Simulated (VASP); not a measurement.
These are revPBE GGA, VASP's PBE PAW potentials (set 64) (plane waves; VASP 6.6.1) values and carry that method's errors. For the first row: Numerical set-up: 520 eV cut-off, 10×10×10 Γ-centred mesh, first-order Methfessel-Paxton smearing of 0.10 eV, potentials Ba_sv.

| system | energy (eV/atom) |
|---|---|
| Ba (bcc) | -1.7152 |
| Ba atom | -0.0433 |

Atoms are spin-polarised in a large box without symmetry, with the spin fixed by Hund's rule, and may not be in the lowest state of each functional; no zero-point energy is added.

The cohesive energy of Ba is the energy of the free atom less that of the crystal per atom: -0.0433 − (-1.7152) = 1.672 eV/atom. Measured: 1.910 eV/atom at 0 K (as given by Daniel Mejia-Rodriguez et al., Physical Review B (2018), arXiv:1807.09216; static lattice: zero-point vibration energy added).

The compound is Ba in the bcc structure.
